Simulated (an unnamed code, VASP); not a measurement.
# Cu2O (Cuprite): VASP beside the unnamed code

Aim: how closely do two programs agree when they are given the same cell, functional and k mesh? The two relaxations start from unlike cells of this crystal (the structure described is the unnamed code's start), so only their ends are compared.

Calculated with the unnamed code; plane waves, with VASP 6.6.1 beside it; BLYP.

## 1. The starting structure

It takes space group Pn-3m (No. 224, cubic). The conventional cell has a = 4.269 Å, b = 4.269 Å, c = 4.269 Å, α = 90.00°, β = 90.00°, γ = 90.00°. Nearest to Cu lie 2 O at 1.85 Å. Nearest to O lie 4 Cu at 1.85 Å. Farther neighbours and most contacts between anions are not listed.

Structure file:

```cif
data_structure
_symmetry_space_group_name_H-M 'Pn-3m:1'
_symmetry_Int_Tables_number 224
_cell_length_a 4.2685
_cell_length_b 4.2685
_cell_length_c 4.2685
_cell_angle_alpha 90.000
_cell_angle_beta 90.000
_cell_angle_gamma 90.000
_cell_volume 77.77
loop_
_atom_site_label
_atom_site_type_symbol
_atom_site_symmetry_multiplicity
_atom_site_Wyckoff_symbol
_atom_site_fract_x
_atom_site_fract_y
_atom_site_fract_z
_atom_site_occupancy
Cu1 Cu 4 b 0.25000 0.25000 0.25000 1
O1 O 2 a 0.00000 0.00000 0.00000 1
```

## 2. VASP: relaxation of cell and atoms, BLYP

The relaxed volume is the usual yardstick between codes: in a stiff, nearly cubic crystal its relative difference is about their pressure difference at one cell divided by the bulk modulus.

Lines of VASP's logs that name or quote its potential files are left out.

The input, INCAR:

```
SYSTEM = Cu2O
PREC = Accurate
ENCUT = 600
EDIFF = 1E-07
NELM = 120
ISMEAR = 0
SIGMA = 0.02
LREAL = .FALSE.
ALGO = Normal
GGA = B5
ALDAX = 1
AGGAX = 1
AGGAC = 1
ALDAC = 0
NBANDS = 34
LASPH = .TRUE.
LORBIT = 11
LWAVE = .FALSE.
LCHARG = .FALSE.
ISIF = 3
IBRION = 2
NSW = 80
EDIFFG = -0.005
GGA_COMPAT = .FALSE.
NELMIN = 4
EFERMI = MIDGAP
KPAR = 2
```

The input, POSCAR:

```
Cu2O
1.0
    4.3773209310      0.0000000000      0.0000000000
    0.0000000000      4.3773209310      0.0000000000
    0.0000000000      0.0000000000      4.3773209310
Cu O
4 2
Direct
    0.2500000000      0.2500000000      0.2500000000
    0.2500000000      0.7500000000      0.7500000000
    0.7500000000      0.7500000000      0.2500000000
    0.7500000000      0.2500000000      0.7500000000
    0.0000000000      0.0000000000      0.0000000000
    0.5000000000      0.5000000000      0.5000000000
```

The input, KPOINTS:

```
Automatic mesh
0
Gamma
8 8 8
0 0 0
```

The projector-augmented-wave data sets are Cu and O (PBE family, release 64).

Command:

```sh
> mpirun -np 2 vasp_std
```

Numbers of over 12 decimals in the logs are rounded to 6 here.

The program printed:

```text
[banner, memory and clock lines left out]
running    2 mpi-ranks, on    1 nodes
 distrk:  each k-point on    1 cores,    2 groups
 distr:  one band on    1 cores,    1 groups

 POSCAR found type information on POSCAR CuO
 POSCAR found :  2 types and       6 ions
|                                                                             |
|               ----> ADVICE to this user running VASP <----                  |
|                                                                             |
|     You enforced a specific xc type in the INCAR file but a different       |
|     [... a line on the potential file left out ...]
|     I HOPE YOU KNOW WHAT YOU ARE DOING!                                     |
|                                                                             |

 LDA part: xc-table for (Slater(with rela. corr.)+VWN5), standard interpolation
 POSCAR, INCAR and KPOINTS ok, starting setup
 FFT: planning ... GRIDC
 FFT: planning ... GRID_SOFT
 FFT: planning ... GRID
 WAVECAR not read
 entering main loop
       N       E                     dE             d eps       ncg     rms          rms(c)
DAV:   1     0.551446189560E+03    0.55145E+03   -0.27916E+04  2380   0.281E+03
DAV:   2     0.685914920958E+02   -0.48285E+03   -0.46864E+03  2382   0.488E+02
DAV:   3    -0.239807143439E+02   -0.92572E+02   -0.89170E+02  3336   0.234E+02
DAV:   4    -0.311497868257E+02   -0.71691E+01   -0.70458E+01  3662   0.706E+01
DAV:   5    -0.312315286801E+02   -0.81742E-01   -0.81557E-01  3252   0.101E+01    0.184E+01
DAV:   6    -0.280058541574E+02    0.32257E+01   -0.62578E+01  3182   0.141E+02    0.124E+01
DAV:   7    -0.247965259626E+02    0.32093E+01   -0.14714E+01  3118   0.952E+01    0.333E+00
DAV:   8    -0.249301002086E+02   -0.13357E+00   -0.22199E+00  2872   0.853E+00    0.156E+00
DAV:   9    -0.249080516503E+02    0.22049E-01   -0.13674E-01  3194   0.485E+00    0.686E-01
DAV:  10    -0.249008137770E+02    0.72379E-02   -0.51212E-02  3248   0.341E+00    0.330E-01
DAV:  11    -0.248994839972E+02    0.13298E-02   -0.11667E-02  3978   0.118E+00    0.101E-01
DAV:  12    -0.248993233758E+02    0.16062E-03   -0.14710E-03  3254   0.387E-01    0.228E-02
DAV:  13    -0.248993402566E+02   -0.16881E-04   -0.15205E-04  3412   0.139E-01    0.840E-03
DAV:  14    -0.248993389001E+02    0.13565E-05   -0.10394E-05  3030   0.711E-02    0.230E-03
DAV:  15    -0.248993389087E+02   -0.86138E-08   -0.19182E-06  3384   0.180E-02    0.154E-03
DAV:  16    -0.248993388413E+02    0.67424E-07   -0.15059E-07  1418   0.463E-03
   1 F= -.24899339E+02 E0= -.24899339E+02  d E =-.248993E+02
 curvature:   0.00 expect dE= 0.000E+00 dE for cont linesearch  0.000E+00
 trial: gam= 0.00000 g(F)=  0.799E-56 g(S)=  0.410E-04 ort = 0.000E+00 (trialstep = 0.100E+01)
 search vector abs. value=  0.410E-04
 bond charge predicted
       N       E                     dE             d eps       ncg     rms          rms(c)
DAV:   1    -0.249004518565E+02   -0.11129E-02   -0.17435E-02  2788   0.218E+00    0.271E-01
DAV:   2    -0.248997889228E+02    0.66293E-03   -0.11284E-02  2776   0.193E+00    0.126E-01
DAV:   3    -0.248993770312E+02    0.41189E-03   -0.22030E-03  2776   0.996E-01    0.432E-02
DAV:   4    -0.248993557977E+02    0.21234E-04   -0.37160E-05  3572   0.981E-02    0.243E-02
DAV:   5    -0.248993462128E+02    0.95849E-05   -0.21423E-05  4072   0.896E-02    0.963E-03
DAV:   6    -0.248993444875E+02    0.17253E-05   -0.80183E-06  3734   0.365E-02    0.170E-03
DAV:   7    -0.248993444498E+02    0.37681E-07   -0.74381E-07  2258   0.551E-03
   2 F= -.24899344E+02 E0= -.24899344E+02  d E =-.560853E-05
 trial-energy change:   -0.000006  1 .order   -0.000016   -0.000041    0.000009
 step:   0.5076(harm=  0.8223)  dis= 0.00000  next Energy=   -24.899348 (dE=-0.904E-05)
 reached required accuracy - stopping structural energy minimisation
```

From OUTCAR (step 2):

```text
ion  position               nearest neighbor table
   1  0.250  0.250  0.250-   5 1.90   6 1.90
   2  0.250  0.750  0.750-   5 1.90   6 1.90
   3  0.750  0.750  0.250-   5 1.90   6 1.90
   4  0.750  0.250  0.750-   5 1.90   6 1.90
   5  0.000  0.000  0.000-   1 1.90   2 1.90   3 1.90   4 1.90
   6  0.500  0.500  0.500-   1 1.90   2 1.90   3 1.90   4 1.90

  LATTYP: Found a simple cubic cell.
 ALAT       =     4.3773209310

 Subroutine GETGRP returns: Found 48 space group operations
 (whereof 24 operations were pure point group operations)

The static configuration has the point symmetry T_d .
 The point group associated with its full space group is O_h .

 Found     35 irreducible k-points:

   k-points           NKPTS =     35   k-points in BZ     NKDIM =     35   number of bands    NBANDS=     34

   dimension x,y,z NGX =    36 NGY =   36 NGZ =   36
   dimension x,y,z NGXF=    72 NGYF=   72 NGZF=   72

   ENCUT  =  600.0 eV  44.10 Ry    6.64 a.u.   8.74  8.74  8.74*2*pi/ulx,y,z

   NELECT =      56.0000    total number of electrons

 k-points in reciprocal lattice and weights: Automatic mesh
   0.00000000  0.00000000  0.00000000       0.002
   0.12500000  0.00000000  0.00000000       0.012
   0.25000000  0.00000000  0.00000000       0.012
   0.37500000  0.00000000  0.00000000       0.012
   0.50000000  0.00000000  0.00000000       0.006
   0.12500000  0.12500000  0.00000000       0.023
   0.25000000  0.12500000  0.00000000       0.047
   0.37500000  0.12500000  0.00000000       0.047
   0.50000000  0.12500000  0.00000000       0.023
[...]
0.50000000  0.50000000  0.37500000       0.012
   0.50000000  0.50000000  0.50000000       0.002

 average (electrostatic) potential at core
       1 -66.3827       2 -66.3827       3 -66.3827       4 -66.3827       5 -72.2386
       6 -72.2386

 E-fermi :   4.4526

 k-point     1 :       0.0000    0.0000    0.0000
  band No.  band energies     occupation
    ...
     24       2.8046      2.00000
     25       2.8046      2.00000
     26       4.2052      2.00000
     27       4.2052      2.00000
     28       4.2052      2.00000
     29       4.7001      0.00000
     30       5.9323      0.00000
     31       5.9323      0.00000
     32      11.7007      0.00000
     33      11.7007      0.00000
    ...

 k-point     2 :       0.1250    0.0000    0.0000
  band No.  band energies     occupation
    ...
     24       2.7921      2.00000
     25       2.7921      2.00000
     26       3.7746      2.00000
     27       4.1714      2.00000
     28       4.1714      2.00000
     29       4.8357      0.00000
     30       6.1493      0.00000
     31       6.3767      0.00000
     32      11.4604      0.00000
     33      11.6239      0.00000
    ...

 k-point     3 :       0.2500    0.0000    0.0000
  band No.  band energies     occupation
    ...
     24       2.8291      2.00000
     25       2.8291      2.00000
     26       3.0948      2.00000
     27       4.0751      2.00000
     28       4.0751      2.00000
     29       5.2224      0.00000
     30       6.7368      0.00000
     31       6.9291      0.00000
     32      11.2330      0.00000
     33      11.3444      0.00000
    ...

  Total        0.0089109      0.0089109      0.0089109     -0.0000000      0.0000000     -0.0000000
  in kB        0.1703885      0.1703885      0.1703885     -0.0000000      0.0000000     -0.0000000
  external PRESSURE =       0.1703885 kB  Pullay stress =       0.0000000 kB

  energy-cutoff  :      600.00
  volume of cell :       83.79
      direct lattice vectors                 reciprocal lattice vectors
     4.375869658 -0.000000000 -0.000000000     0.228526002 -0.000000000  0.000000000
     0.000000000  4.375869658 -0.000000000     0.000000000  0.228526002  0.000000000
    -0.000000000  0.000000000  4.375869658     0.000000000  0.000000000  0.228526002

 POSITION                                       TOTAL-FORCE (eV/Angst)
 -----------------------------------------------------------------------------------
      1.09397      1.09397      1.09397        -0.000000      0.000000      0.000000
      1.09397      3.28190      3.28190         0.000000      0.000000      0.000000
      3.28190      3.28190      1.09397         0.000000     -0.000000     -0.000000
      3.28190      1.09397      3.28190        -0.000000     -0.000000     -0.000000
      4.37587     -0.00000      4.37587         0.000000      0.000000     -0.000000
      2.18793      2.18793      2.18793         0.000000     -0.000000      0.000000
 -----------------------------------------------------------------------------------
    total drift:                                0.000000      0.000000      0.000000

  FREE ENERGIE OF THE ION-ELECTRON SYSTEM (eV)
  ---------------------------------------------------
  free  energy   TOTEN  =       -24.8993444498 eV

  energy  without entropy=      -24.8993444498  energy(sigma->0) =      -24.89934445

 reached required accuracy - stopping structural energy minimisation

 total charge
# of ion       s       p       d       tot
------------------------------------------
    1        0.408   0.275   9.244   9.927
    2        0.408   0.275   9.244   9.927
    3        0.408   0.275   9.244   9.927
    4        0.408   0.275   9.244   9.927
    5        1.534   3.459   0.000   4.992
    6        1.534   3.459   0.000   4.992
--------------------------------------------------
tot          4.699   8.019  36.975  49.693

[... 3 further parts left out ...]
```

This run has no spin polarisation, so a moment on Cu, if there is one, isn't seen.

## 3. The unnamed code: relaxation of cell and atoms, BLYP

The unnamed code runs on its default PAW (the set named soft_2) files.

Its own start cell and the same functional (in two slightly different forms), mesh and smearing now go to the unnamed code.

The input, input.yaml:

```yaml
crystal:
  lattice:
    - [4.2685, 0.0, 0.0]
    - [0.0, 4.2685, 0.0]
    - [0.0, 0.0, 4.2685]
  atoms:
    - { symbol: Cu, position: [0.25, 0.25, 0.25] }
    - { symbol: Cu, position: [0.25, 0.75, 0.75] }
    - { symbol: Cu, position: [0.75, 0.75, 0.25] }
    - { symbol: Cu, position: [0.75, 0.25, 0.75] }
    - { symbol: O, position: [0.0, 0.0, 0.0] }
    - { symbol: O, position: [0.5, 0.5, 0.5] }
kpoints:
  mp_grid: { grid: [8, 8, 8] }
hamiltonian:
  xc: blyp
scf:
  occupations: { method: gaussian, width: 0.02 }
output:
  forces: true
  stress: true
  eigenvalues: true
basis:
  ecutwfc: 420.0
relax:
  adjacent_minimum: "off"
  f_tol: 0.005
  max_steps: 60
  cell: { stress_tol: 0.03 }
```

Command:

```sh
> dft run input.yaml --threads 4 --pin off --max-ram 16384MiB --backend cpu --events-out ev --progress --plain --runs-dir out
```

The program printed:

```text
Engine: dft, aarch64-unknown-linux-gnu
Pseudopotentials: kind: paw
Pseudopotential: Cu, paw, valence charge 19, recommended cutoff 420 eV (normal), Cu.paw
Pseudopotential: O, paw, valence charge 6, recommended cutoff 420 eV (normal), O.paw
Functional definition: BLYP
  parameter beta = 0.0042
  parameter a = 0.04918
  parameter b = 0.132
  parameter c = 0.2533
  parameter d = 0.349
  exchange = b88_x(beta = beta)
  correlation = lyp_c(a = a, b = b, c = c, d = d)
Crystal: 6 atoms, lattice volume = 77.772 Å³
Basis set: ecut = 420 eV, 1503 PW (Γ), exchange–correlation on 60×60×60 points (8 copies of the dense FFT grid, shifted against one another)
Bands: 53, of which v1, the nominal top of the filled ones, is band 44 counted from 1 (43 counted from 0)
Symmetry: 48 space group operations
Space group: Pn-3m (ITA 224), of the structure as read, at distance tolerance 4.3e-5 Å
k-points: 35 of 512
Non-local potential: Cu, projectors of the file, l = 0: 3, l = 1: 2, l = 2: 3, l = 3: 1
Non-local potential: O, projectors of the file, l = 0: 2, l = 1: 2, l = 2: 1
PAW form: soft (Blöchl's): semilocal exchange-correlation on the pseudo side does not see the compensation charge
PAW frozen core: Cu, regenerated for the run's functional, and the local potential with it (the file was generated under x = pbe(κ = 0.804, μ = 0.219515), c = pbe(β = 0.066725))
PAW frozen core: O, regenerated for the run's functional, and the local potential with it (the file was generated under x = pbe(κ = 0.804, μ = 0.219515), c = pbe(β = 0.066725))
PAW one-centre angular grid: Cu, 590 points (default); XC on 64 Gauss nodes
PAW one-centre angular grid: O, 110 points (default); XC on 64 Gauss nodes
Initial density: superposition of atomic densities (neutral atoms: chi_scale 0, normalization atom), corrected by the library's trained network
Initial wavefunctions: pseudopotential atomic-orbital guess
Functional: x = b88, c = lyp
SCF iter   1: F=—  HF=-27673.747294 eV  |F-HF|=—  |Δ(HF+E_count)|=         —  Δρ=1.56e-2  dr2=1.40e-1  ethr=1.77e-3  ⟨swp⟩=6.3  Hψ=6355  notcnv=0  defer=1
preconditioner: auto → Resta (q_TF=auto, 2.785 Å⁻¹)  ε∞=10.7  [insulator: Δε(μ)=0.655 eV  Ē_g=10.126 eV  σ=0.020 eV  W_gap=1.00  n_scr=26 (ndim 8)  ℏωp=31.5 eV  f_vac=0.021  D(μ)=0.00/eV (n_scr^D=0)  ε∞_Penn≈10.7]
SCF iter   2: F=—  HF=-27673.716550 eV  |F-HF|=—  |Δ(HF+E_count)|=   3.07e-2  Δρ=3.43e-3  dr2=5.12e-3  ethr=1.59e-4  ⟨swp⟩=2.0  Hψ=3331  notcnv=0  defer=99
SCF iter   3: F=—  HF=-27673.716761 eV  |F-HF|=—  |Δ(HF+E_count)|=   2.11e-4  Δρ=2.66e-3  dr2=6.10e-3  ethr=5.81e-6  ⟨swp⟩=2.0  Hψ=3106  notcnv=0  defer=99
SCF iter   4: F=—  HF=-27673.716650 eV  |F-HF|=—  |Δ(HF+E_count)|=   1.11e-4  Δρ=2.19e-3  dr2=1.64e-3  ethr=5.81e-6  ⟨swp⟩=2.0  Hψ=2690  notcnv=0  defer=99
SCF iter   5: F=—  HF=-27673.716824 eV  |F-HF|=—  |Δ(HF+E_count)|=   1.75e-4  Δρ=9.63e-4  dr2=3.19e-4  ethr=1.86e-6  ⟨swp⟩=2.0  Hψ=2668  notcnv=0  defer=99
SCF iter   6: F=—  HF=-27673.716958 eV  |F-HF|=—  |Δ(HF+E_count)|=   1.34e-4  Δρ=9.22e-5  dr2=6.24e-6  ethr=3.62e-7  ⟨swp⟩=2.0  Hψ=2652  notcnv=0  defer=99
SCF iter   7: F=—  HF=-27673.716980 eV  |F-HF|=—  |Δ(HF+E_count)|=   2.16e-5  Δρ=4.36e-5  dr2=1.15e-6  ethr=7.09e-9  ⟨swp⟩=2.7  Hψ=3286  notcnv=0  defer=99
SCF iter   8: F=-27673.716981 eV  HF=-27673.716981 eV  |F-HF|=2.67e-8  |Δ(HF+E_count)|=   9.46e-7  Δρ=1.29e-5  dr2=9.33e-8  ethr=1.14e-10  ⟨swp⟩=7.1  Hψ=7890  notcnv=0
SCF 1 converged in 8 iterations: F = -27673.716981 eV  dr2 = 9.33e-8
  greatest PAW one-centre occupation: 1.000 electrons in one spin orbital (limit 2), on the Cu atom at site 2 (counted from 0), in its partial waves of l = 0
relax step   1: F+E_penalty+E_count = -27673.71698102 eV  Δ(F+E_penalty+E_count) = +0.000e0 eV  max|allowed force component| = 4.240e-18 eV/Å  Δτ_max = 0.0000 Å  P = +7.701 GPa  Ω = 77.772 Å³  (8 SCF iters, dr2 threshold 1.00e-7 eV, accepted)
[...]
relax step   6: F+E_penalty+E_count = -27673.83765920 eV  Δ(F+E_penalty+E_count) = +4.646e-4 eV  max|allowed force component| = 2.660e-17 eV/Å  Δτ_max = 0.0000 Å  P = +0.020 GPa  Ω = 83.140 Å³  energy of the carried Pulay correction = -7.516e-4 eV  (6 SCF iters, dr2 threshold 2.80e-7 eV, accepted)
[...]
relax step   7: F+E_penalty+E_count = -27673.83856197 eV  Δ(F+E_penalty+E_count) = -9.028e-4 eV  max|allowed force component| = 2.255e-17 eV/Å  Δτ_max = 0.0000 Å  P = +0.024 GPa  Ω = 83.140 Å³  stress off target by 2.37e-2 GPa  SCF on the basis re-selected at this cell (its energy is not comparable with the rows above)  (7 SCF iters)
basis re-selected at this cell: Δ(F+E_penalty+E_count) = -9.028e-4 eV, ΔP = +0.003 GPa vs the last step (what re-selecting the basis moved, of the pressure what is left beyond the Pulay correction that the steps carried, after the strain that the cell walked since its last selection, with what the two solves' SCF thresholds leave and, on support functions, any second-order correction that the steps lacked; it is no m [...]
SCF converged after 7 iterations
Free energy (F): -27673.838562 eV
Harris-Foulkes:  -27673.838562 eV  (|F-HF|=0.00e0)
Internal energy: -27673.838562 eV  (E = F + TS)
E sigma→0 (E₀):  -27673.838562 eV
Fermi energy:    10.315979 eV
--- Per-component energies (eV) ---
  E_band       = -1881.638850
  E_kinetic    = 1544.384057
  E_local      = -20234.739582  (includes V_loc(G=0)·N_el)
  E_nonlocal   = 1656.617430
  E_hartree    = 8842.462167
  E_xc         = -491.939110
  E_vxc        = -630.076590  (∫ρ·V_xc dr)
  E_paw        = -7033.743491  (= ΣΔE_a)
  E_vpaw       = -1902.753318  (= ΣTr[D̂ρ^β])
  E_aug_tail   = 0.005384  (compensation charges beyond the density's cutoff)
  E_ewald      = -11956.892803
  E_core_change = 0.007386  (= ΣΔE_core)
  E_smearing   = -0.000000  (= −TS)
  E_closure    = 0.000000  (closes the sum)
  Σ components = -27673.838562   (vs F -27673.838562, Δ=0.00e0)
--- Forces (eV/Å), atoms counted from 1 ---
  atom   1  Cu    -0.00000000     0.00000000     0.00000000
  atom   2  Cu     0.00000000     0.00000000     0.00000000
  atom   3  Cu    -0.00000000    -0.00000000    -0.00000000
  atom   4  Cu     0.00000000     0.00000000     0.00000000
  atom   5  O      0.00000000     0.00000000     0.00000000
  atom   6  O     -0.00000000    -0.00000000    -0.00000000
  max |Σ_I F_I| component: 4.63e-18 eV/Å
--- Stress (GPa, compression-positive) ---
        0.023653      -0.000000       0.000000
       -0.000000       0.023653       0.000000
        0.000000       0.000000       0.023653
  P = ⅓ Tr σ = 0.0237 GPa (0.237 kbar)
--- Band table (eV; the first three rows and the last of 35) ---
  k-point 0: bands = [... 40 lower, 8.6676, 10.0634, 10.0634, 10.0634, 10.5677, 11.7328, 11.7328, 17.5574, ... 5 higher]
  k-point 1: bands = [... 40 lower, 8.6541, 9.6178, 10.0291, 10.0291, 10.7021, 11.9537, 12.1949, 17.3139, ... 5 higher]
  k-point 2: bands = [... 40 lower, 8.6770, 8.9272, 9.9313, 9.9313, 11.0856, 12.5494, 12.7670, 17.0686, ... 5 higher]
  k-point 34: bands = [... 40 lower, 9.1798, 9.5472, 9.5472, 9.5472, 12.8035, 12.8035, 12.8035, 14.7598, ... 5 higher]
--- Relaxed structure (5 steps of the walk, 5 accepted, 2 SCFs on fresh bases) ---
  F+E_penalty+E_count = -27673.83856197 eV   max|allowed force component| = 2.255e-17 eV/Å   (the final SCF, on the basis selected at the relaxed cell)
  cell:  # Å, volume = 83.1399 Å³
    - [4.364521, 0, 0]
    - [0, 4.364521, 0]
    - [0, 0, 4.364521]
  atoms:
    - { symbol: Cu, position: [0.25, 0.25, 0.25] }
    - { symbol: Cu, position: [0.25, 0.75, 0.75] }
    - { symbol: Cu, position: [0.75, 0.75, 0.25] }
    - { symbol: Cu, position: [0.75, 0.25, 0.75] }
    - { symbol: O, position: [0, 0, 0] }
    - { symbol: O, position: [0.5, 0.5, 0.5] }
```

Elapsed: 17 s, on 4 threads of Arm Neoverse V2, shared host; peak memory 0.48 GiB.

## 4. Comparison

Known differences besides the potentials themselves: the data sets hold 88 valence electrons in the unnamed code (on its default PAW (the set named soft_2) files) and 56 in VASP; the cutoff is 420 eV in the unnamed code and 600 eV in VASP; the unnamed code makes its cores anew for this functional, VASP keeps those of its PBE data sets; VASP's log shows a relativistic correction to its local exchange, the unnamed code's none; the unnamed code adds a Pulay correction to the stress that steers its cell, VASP none. Total energies have different zeros and are not compared.

The two programs side by side:

```csv
quantity,unnamed code,VASP,difference
volume (Å³),83.14,83.79,-0.78 %
"edge a after relaxation, in the typed setting (Å)",4.364,4.376,-0.26 %
```

## 5. What came out

| Property | Result |
| --- | --- |
| difference in volume (relaxation of cell and atoms, BLYP) | -0.78 % |

What this shows: The difference in volume is -0.78 % (relaxation of cell and atoms, BLYP), within the 1.2 % picked in this series as the mark of a large difference, as far as the stopping tolerances let one tell. The data sets hold unlike numbers of valence electrons (88 in the unnamed code and 56 in VASP), so part of the differences may come from the potentials. 1 further pair of this series is not shown here. Such differences can come from data sets, numerical settings and the points named under the comparisons, not from the functional's error against experiment.

[Lines on the potential files, build, host, timing and source positions are cut from VASP's logs without a mark.]

[Logs are printed without paths, hosts, clocks, repeated set-up lines and the standing remarks that a program may print on its own settings, such as how far it seeks lower states.]

[Hosts, paths, dates, database ids (printed as entryN), source tags and the programs' standing remarks are cut or masked in the printed files.]

[VASP runs that did not converge can be left out without a line of their own.]
